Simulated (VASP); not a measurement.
# RbSiI3 (R3m) in VASP: notebook

The runs below take RbSiI3 through single point, relaxation of cell and atoms, with PBE.

Program: VASP 6.6.1. These are calculated values, not measurements. Logs are shortened: lines on timing, memory, paths and dates and some standing lists are left out, and cuts for length are marked.

## 1. The cell of the first run

The structure is trigonal, space group R3m (No. 160). The conventional cell has a = 8.273 Å, b = 8.273 Å, c = 11.434 Å, α = 90.00°, β = 90.00°, γ = 120.00°. Within 3.5 Å of I (site symmetry m) lie 2 Si at 2.67 to 3.50 Å. Within 5.3 Å of Rb (site symmetry 3m) lie 12 I at 3.93 to 5.12 Å and 6 Si at 5.09 to 5.20 Å. Within 3.5 Å of Si (site symmetry 3m) lie 6 I at 2.67 to 3.50 Å.

## 2. Single point, PBE

Input file INCAR:

```
  PREC = Accurate
  ENCUT = 520
  EDIFF = 1E-7
  ISMEAR = -1
  SIGMA = 0.05
  LREAL = F
  LASPH = T
  NELM = 100
  ALGO = Normal
  ISIF = 2
  LWAVE = F
  LCHARG = F
  GGA = PE
  NBANDS = 25
```

Input file KPOINTS:

```
regular mesh
0
Gamma
  4 4 4
```

Input file POSCAR:

```
RbSiI3
1.0
    4.1364791457      2.3881973483      3.8112014287
   -4.1364791457      2.3881973483      3.8112014287
    0.0000000000     -4.7763946966      3.8112014287
I Rb Si
3 1 1
Direct
    0.9796927829      0.4937189857      0.4937189857
    0.4937189857      0.4937189857      0.9796927829
    0.4937189857      0.9796927829      0.4937189857
    0.0543856389      0.0543856389      0.0543856389
    0.5405136067      0.5405136067      0.5405136067
```

Potentials or basis: VASP PAW PBE potentials, release 64 (I, Rb_sv, Si).

Command:

```
$ cat potpaw_PBE.64/I/POTCAR potpaw_PBE.64/Rb_sv/POTCAR potpaw_PBE.64/Si/POTCAR > POTCAR
$ mpirun -np 1 vasp_std > vasp.out
```

OUTCAR:

```text
PREC = Accurate
   ENCUT = 520
   EDIFF = 1E-7
   ISMEAR = -1
   LREAL = F
   LASPH = T
   NELM = 100
   ISIF = 2
   GGA = PE

 ion  position               nearest neighbor table
   1  0.980  0.494  0.494-   5 2.67   4 3.93   4 4.20   4 4.20
   2  0.494  0.494  0.980-   5 2.67   4 3.93   4 4.20   4 4.20
   3  0.494  0.980  0.494-   5 2.67   4 3.93   4 4.20   4 4.20
   4  0.054  0.054  0.054-   1 3.93   3 3.93   2 3.93   2 4.20   2 4.20   1 4.20   3 4.20   1 4.20
                             3 4.20
   5  0.541  0.541  0.541-   1 2.67   3 2.67   2 2.67

  LATTYP: Found a trigonal (rhomboedric) cell.
 ALAT       =     6.1105812021
 COS(alpha) =     0.0835123131

  Lattice vectors:

 A1 = (   4.1364791457,   2.3881973483,   3.8112014287)
 A2 = (  -4.1364791457,   2.3881973483,   3.8112014287)
 A3 = (   0.0000000000,  -4.7763946966,   3.8112014287)

Analysis of symmetry for initial positions (statically):
=====================================================================
 Subroutine PRICEL returns:
 Original cell was already a primitive cell.

 Routine SETGRP: Setting up the symmetry group for a
 trigonal (rhombohedral) supercell.

 Subroutine GETGRP returns: Found  6 space group operations
 (whereof  6 operations were pure point group operations)
 out of a pool of 12 trial point group operations.

The static configuration has the point symmetry C_3v.

Analysis of symmetry for dynamics (positions and initial velocities):
=====================================================================
 Subroutine PRICEL returns:
 Original cell was already a primitive cell.

 Routine SETGRP: Setting up the symmetry group for a
 trigonal (rhombohedral) supercell.

 Subroutine GETGRP returns: Found  6 space group operations
 (whereof  6 operations were pure point group operations)
 out of a pool of 12 trial point group operations.

The dynamic configuration has the point symmetry C_3v.

 Subroutine INISYM returns: Found  6 space group operations
 (whereof  6 operations are pure point group operations),
 and found     1 'primitive' translations

----------------------------------------------------------------------------------------

                                     Primitive cell

  volume of cell :     225.8989

[... 79 lines left out ...]
   LASPH  =      T    aspherical Exc in radial PAW
   ENCUT  =  520.0 eV  38.22 Ry    6.18 a.u.  11.36 11.36 11.36*2*pi/ulx,y,z
   NELM   =    100;   NELMIN=  2; NELMDL= -5     # of ELM steps
   EDIFF  = 0.1E-06   stopping-criterion for ELM
   LREAL  =      F    real-space projection
   EDIFFG = 0.1E-05   stopping-criterion for IOM
   NSW    =      0    number of steps for IOM
   IBRION =     -1    ionic relax: 0-MD 1-quasi-New 2-CG
   NFREE  =      0    steps in history (QN), initial steepest desc. (CG)
   ISIF   =      2    stress and relaxation
   ISYM   =      2    0-nonsym 1-usesym 2-fastsym
   POTIM  = 0.5000    time-step for ionic-motion
   TEBEG  =    0.0;   TEEND  =   0.0 temperature during run
   PSTRESS=    0.0 pullay stress
   NELECT =      34.0000    total number of electrons
   NUPDOWN=      -1.0000    fix difference up-down
   EMIN   =  10.00;   EMAX   =-10.00  energy-range for DOS
   EFERMI =   0.00;   METHOD = LEGACY
   ISMEAR =    -1;   SIGMA  =   0.05  broadening in eV -4-tet -1-fermi 0-gaus
   EFERMI_NEDOS =   21; number of points for ismear=-14 and -15
   IALGO  =     38    algorithm
   IMIX   =      4    mixing-type and parameters
     AMIX     =   0.40;   BMIX     =  1.00
     AMIX_MAG =   1.60;   BMIX_MAG =  1.00
  volume/ion in A,a.u.               =      45.18       304.89
  Fermi-wavevector in a.u.,A,eV,Ry     =   0.870823  1.645616 10.317735  0.758332
  Thomas-Fermi vector in A             =   1.989843
   LORBIT       =      0    0 simple, 1 ext, 2 COOP (PROOUT), +10 PAW based schemes
   GGA     = PE    functional components
   LHFCALC =     F    Hartree Fock is set to
   AEXX    =    0.0000 exact exchange contribution
   IVDW    =     0    specifies the selected vdW correction
   LEPSILON=     F    determine dielectric tensor
   LRPA    =     F    only Hartree local field effects (RPA)
 non-spin polarized calculation
  energy-cutoff  :      520.00
  volume of cell :      225.90
 maximum number of plane-waves:      6111
 NGX is ok and might be reduce to    48
   NGX = 23   NGY = 23   NGZ = 23

 number of electron      33.9999999 magnetization

 Free energy of the ion-electron system (eV)
  ---------------------------------------------------
  ext. energy  EPLUGINS =         0.00000000
  ---------------------------------------------------
  free energy    TOTEN  =       -14.23615602 eV

  energy without entropy =      -14.23613929  energy(sigma->0) =      -14.23614766

 E-fermi :   2.5884     XC(G=0):  -7.2587

 val. band max:        2.2203610290   @ k =   0.5000   0.5000   0.5000
 cond. band min:       2.9570199670   @ k =   0.5000   0.5000   0.5000
 fundamental gap:      0.7366589380
 Fermi energy:         2.5883505175

 k-point     1 :       0.0000    0.0000    0.0000
  band No.  band energies     occupation
      1     -25.3256      2.00000
      2     -11.1636      2.00000
      3     -10.3493      2.00000
      4     -10.3493      2.00000
      5      -9.4031      2.00000
      6      -9.3872      2.00000
[... 353 lines left out ...]
     24       7.1212      0.00000
     25       8.3436      0.00000

------------------------ aborting loop because EDIFF is reached ----------------------------------------

  FORCE on cell =-STRESS in cart. coord.  units (eV):
  Direction    XX          YY          ZZ          XY          YZ          ZX
  --------------------------------------------------------------------------------------
  -------------------------------------------------------------------------------------
  Total        0.0099450      0.0099450      0.0544527      0.0000000      0.0000000      0.0000000
  in kB        0.0705347      0.0705347      0.3862034      0.0000000      0.0000000      0.0000000
  external PRESSURE =       0.1757576 kB  Pullay stress =       0.0000000 kB

 VOLUME and BASIS-vectors are now :
 -----------------------------------------------------------------------------
  energy-cutoff  :      520.00
  volume of cell :      225.90
      direct lattice vectors                 reciprocal lattice vectors
     4.136479146  2.388197348  3.811201429     0.120875745  0.069787644  0.087461484
    -4.136479146  2.388197348  3.811201429    -0.120875745  0.069787644  0.087461484
     0.000000000 -4.776394697  3.811201429     0.000000000 -0.139575288  0.087461484

 POSITION                                       TOTAL-FORCE (eV/Angst)
 -----------------------------------------------------------------------------------
      2.01022      1.16060      7.49713        -0.003922     -0.002264     -0.000810
      0.00000     -2.32120      7.49713         0.000000      0.004529     -0.000810
     -2.01022      1.16060      7.49713         0.003922     -0.002264     -0.000810
      0.00000      0.00000      0.62182         0.000000      0.000000     -0.003469
      0.00000      0.00000      6.18002         0.000000     -0.000000      0.005899
 -----------------------------------------------------------------------------------
    total drift:                               -0.000000      0.000000     -0.000049

  FREE ENERGIE OF THE ION-ELECTRON SYSTEM (eV)
  ---------------------------------------------------
  free  energy   TOTEN  =       -14.2361560196 eV

  energy  without entropy=      -14.2361392930  energy(sigma->0) =      -14.23614766
```

OSZICAR:

```text
N       E                     dE             d eps       ncg     rms          rms(c)
DAV:   1     0.181559440257E+03    0.18156E+03   -0.12435E+04   650   0.108E+03
DAV:   2     0.179785635809E+01   -0.17976E+03   -0.17372E+03   899   0.183E+02
DAV:   3    -0.139419090704E+02   -0.15740E+02   -0.15687E+02   991   0.550E+01
DAV:   4    -0.143481495517E+02   -0.40624E+00   -0.40594E+00   884   0.930E+00
DAV:   5    -0.143606550191E+02   -0.12505E-01   -0.12505E-01   988   0.135E+00    0.606E+00
DAV:   6    -0.142521922201E+02    0.10846E+00   -0.15002E-01   820   0.157E+00    0.394E+00
DAV:   7    -0.142347922181E+02    0.17400E-01   -0.17025E-01   804   0.166E+00    0.639E-01
DAV:   8    -0.142347018089E+02    0.90409E-04   -0.15115E-02   900   0.552E-01    0.361E-01
DAV:   9    -0.142358938915E+02   -0.11921E-02   -0.34705E-03   771   0.296E-01    0.925E-02
DAV:  10    -0.142359966623E+02   -0.10277E-03   -0.20603E-04  1036   0.641E-02    0.617E-02
DAV:  11    -0.142361482337E+02   -0.15157E-03   -0.31802E-04   690   0.984E-02    0.187E-02
DAV:  12    -0.142361536194E+02   -0.53856E-05   -0.22693E-05   908   0.226E-02    0.776E-03
DAV:  13    -0.142361555972E+02   -0.19778E-05   -0.24929E-06   844   0.756E-03    0.244E-03
DAV:  14    -0.142361558181E+02   -0.22093E-06   -0.36997E-07   780   0.341E-03    0.118E-03
DAV:  15    -0.142361559854E+02   -0.16724E-06   -0.51244E-08   564   0.134E-03    0.408E-04
DAV:  16    -0.142361560196E+02   -0.34172E-07   -0.13041E-08   500   0.718E-04
   1 F= -.14236156E+02 E0= -.14236148E+02  d E =-.167266E-04
```

stdout:

```text
POSCAR found type information on POSCAR I RbSi
 POSCAR found :  3 types and       5 ions
 scaLAPACK will be used
 LDA part: xc-table for (Slater+PW92), standard interpolation
 POSCAR, INCAR and KPOINTS ok, starting setup
 FFT: planning ... GRIDC
 FFT: planning ... GRID_SOFT
 FFT: planning ... GRID
 WAVECAR not read
 entering main loop
```

Wall time 60 s (1 thread of Intel Xeon Platinum 8375C at 2.90GHz (Ice Lake), shared host); peak memory 0.35 GiB.

What came out:

* Free energy: -14.2362 eV
* Pressure: 0.0 GPa
* Largest force: 0.006 eV/Å
* Band gap on the k mesh: 0.74 eV

Forces in eV/Å, atoms in the order of the input:
```
I   -0.004 -0.002 -0.001
I    0.000  0.005 -0.001
I    0.004 -0.002 -0.001
Rb   0.000  0.000 -0.003
Si   0.000  0.000  0.006
```

Caveat: spin-orbit coupling is left out, which moves the levels of the heavy elements.

## 3. Relaxation of cell and atoms, PBE

This run uses another cell than the first one, of 38.09 Å³/atom.

Input file INCAR:

```
SYSTEM = RbSiI3
PREC = Accurate ; ENCUT = 600
EDIFF = 1E-7 ; ISMEAR = -1
SIGMA = 0.05 ; LREAL = .FALSE.
LASPH = .TRUE. ; NELM = 100
ALGO = Normal ; ISIF = 3
LWAVE = .FALSE. ; LCHARG = .FALSE.
GGA = PE ; IBRION = 2
NSW = 70 ; EDIFFG = -0.02
```

Input file KPOINTS:

```
Automatic mesh
0
G
  4 4 4
  0 0 0
```

Input file POSCAR:

```
RbSiI3
1.0
    4.0201764800      2.3210499700      3.4021095800
   -4.0201764800      2.3210499700      3.4021095800
    0.0000000000     -4.6420999400      3.4021095800
I Rb Si
3 1 1
Direct
    0.9987400000      0.5069300000      0.5069300000
    0.5069300000      0.5069300000      0.9987400000
    0.5069300000      0.9987400000      0.5069300000
    0.0100000000      0.0100000000      0.0100000000
    0.5394300000      0.5394300000      0.5394300000
```

Potentials or basis: VASP PAW PBE potentials, release 64 (I, Rb_sv, Si).

Command:

```
$ cat potpaw_PBE.64/I/POTCAR potpaw_PBE.64/Rb_sv/POTCAR potpaw_PBE.64/Si/POTCAR > POTCAR
$ mpirun -np 1 vasp_std > vasp.out
```

Run time: 5.7 min. Hardware: 1 thread of Intel Xeon Platinum 8375C at 2.90GHz (Ice Lake), shared host; peak memory 0.38 GiB.

Results (log left out):

```
Free energy                           : -14.2197 eV
Relaxed volume                        : 44.18 Å³/atom
Relaxed cell                          : a = 6.050 Å, b = 6.050 Å, c = 6.050 Å, α = 87.51°, β = 87.51°, γ = 87.51°
Space group after relaxing (to 0.1 Å) : R3m (No. 160)
Energy gained by relaxing             : 29.3 meV/atom
Ionic steps                           : 10
Pressure after relaxing               : 0.0 GPa
Largest force after relaxing          : 0.015 eV/Å
Band gap on the k mesh                : 0.58 eV
```

Forces in eV/Å, atoms in the order of the input:
```
I    0.005  0.003  0.001
I    0.000 -0.006  0.001
I   -0.005  0.003  0.001
Rb   0.000  0.000  0.011
Si   0.000  0.000 -0.015
```

Stress tensor (GPa, compression positive):
```
-0.06  0.00  0.00
 0.00 -0.06  0.00
 0.00  0.00  0.05
```

The path:
```csv
step,energy change (eV),largest force (eV/Å),pressure (GPa),volume (Å³)
1,0.0000,0.0784,1.96,190.47
2,-0.0939,0.2808,0.46,203.58
3,-0.1000,0.3887,-0.01,208.85
4,-0.1001,0.3782,0.03,208.31
5,-0.1155,0.3060,0.04,210.11
6,-0.1416,0.0270,0.12,215.46
7,-0.1426,0.1023,0.17,216.95
8,-0.1452,0.0226,-0.05,220.70
9,-0.1452,0.0164,-0.06,220.99
10,-0.1463,0.0146,-0.02,220.88
```

Final structure:
```
I Rb Si
1.0
     4.18447    2.41591    3.64159
    -4.18447    2.41591    3.64159
     0.00000   -4.83181    3.64159
I Rb Si
3 1 1
Direct
  0.98911 0.50724 0.50724
  0.50724 0.50724 0.98911
  0.50724 0.98911 0.50724
  0.01042 0.01042 0.01042
  0.54802 0.54802 0.54802
```

Levels at points of the mesh, in eV from the valence-band top:
| k point | band 14 | band 15 | band 16 | band 17 | band 18 | band 19 | band 20 | band 21 |
| --- | --- | --- | --- | --- | --- | --- | --- | --- |
| (0.00, 0.00, 0.00) | -2.17 | -2.14 | -2.14 | -2.07 | 1.93 | 2.72 | 3.30 | 3.30 |
| (0.50, 0.00, 0.00) | -2.44 | -2.43 | -2.18 | -1.44 | 1.37 | 3.22 | 3.73 | 3.76 |
| (0.50, 0.50, 0.00) | -2.58 | -2.53 | -1.67 | -0.70 | 1.03 | 1.32 | 3.82 | 3.93 |
| (0.50, 0.50, 0.50) | -1.66 | -1.66 | -1.65 | 0.00 | 0.58 | 0.95 | 0.95 | 2.57 |

Caveat: the volume moved by over 15 % at a fixed basis, so the end points are rough; spin-orbit coupling is left out, which moves the levels of the heavy elements.
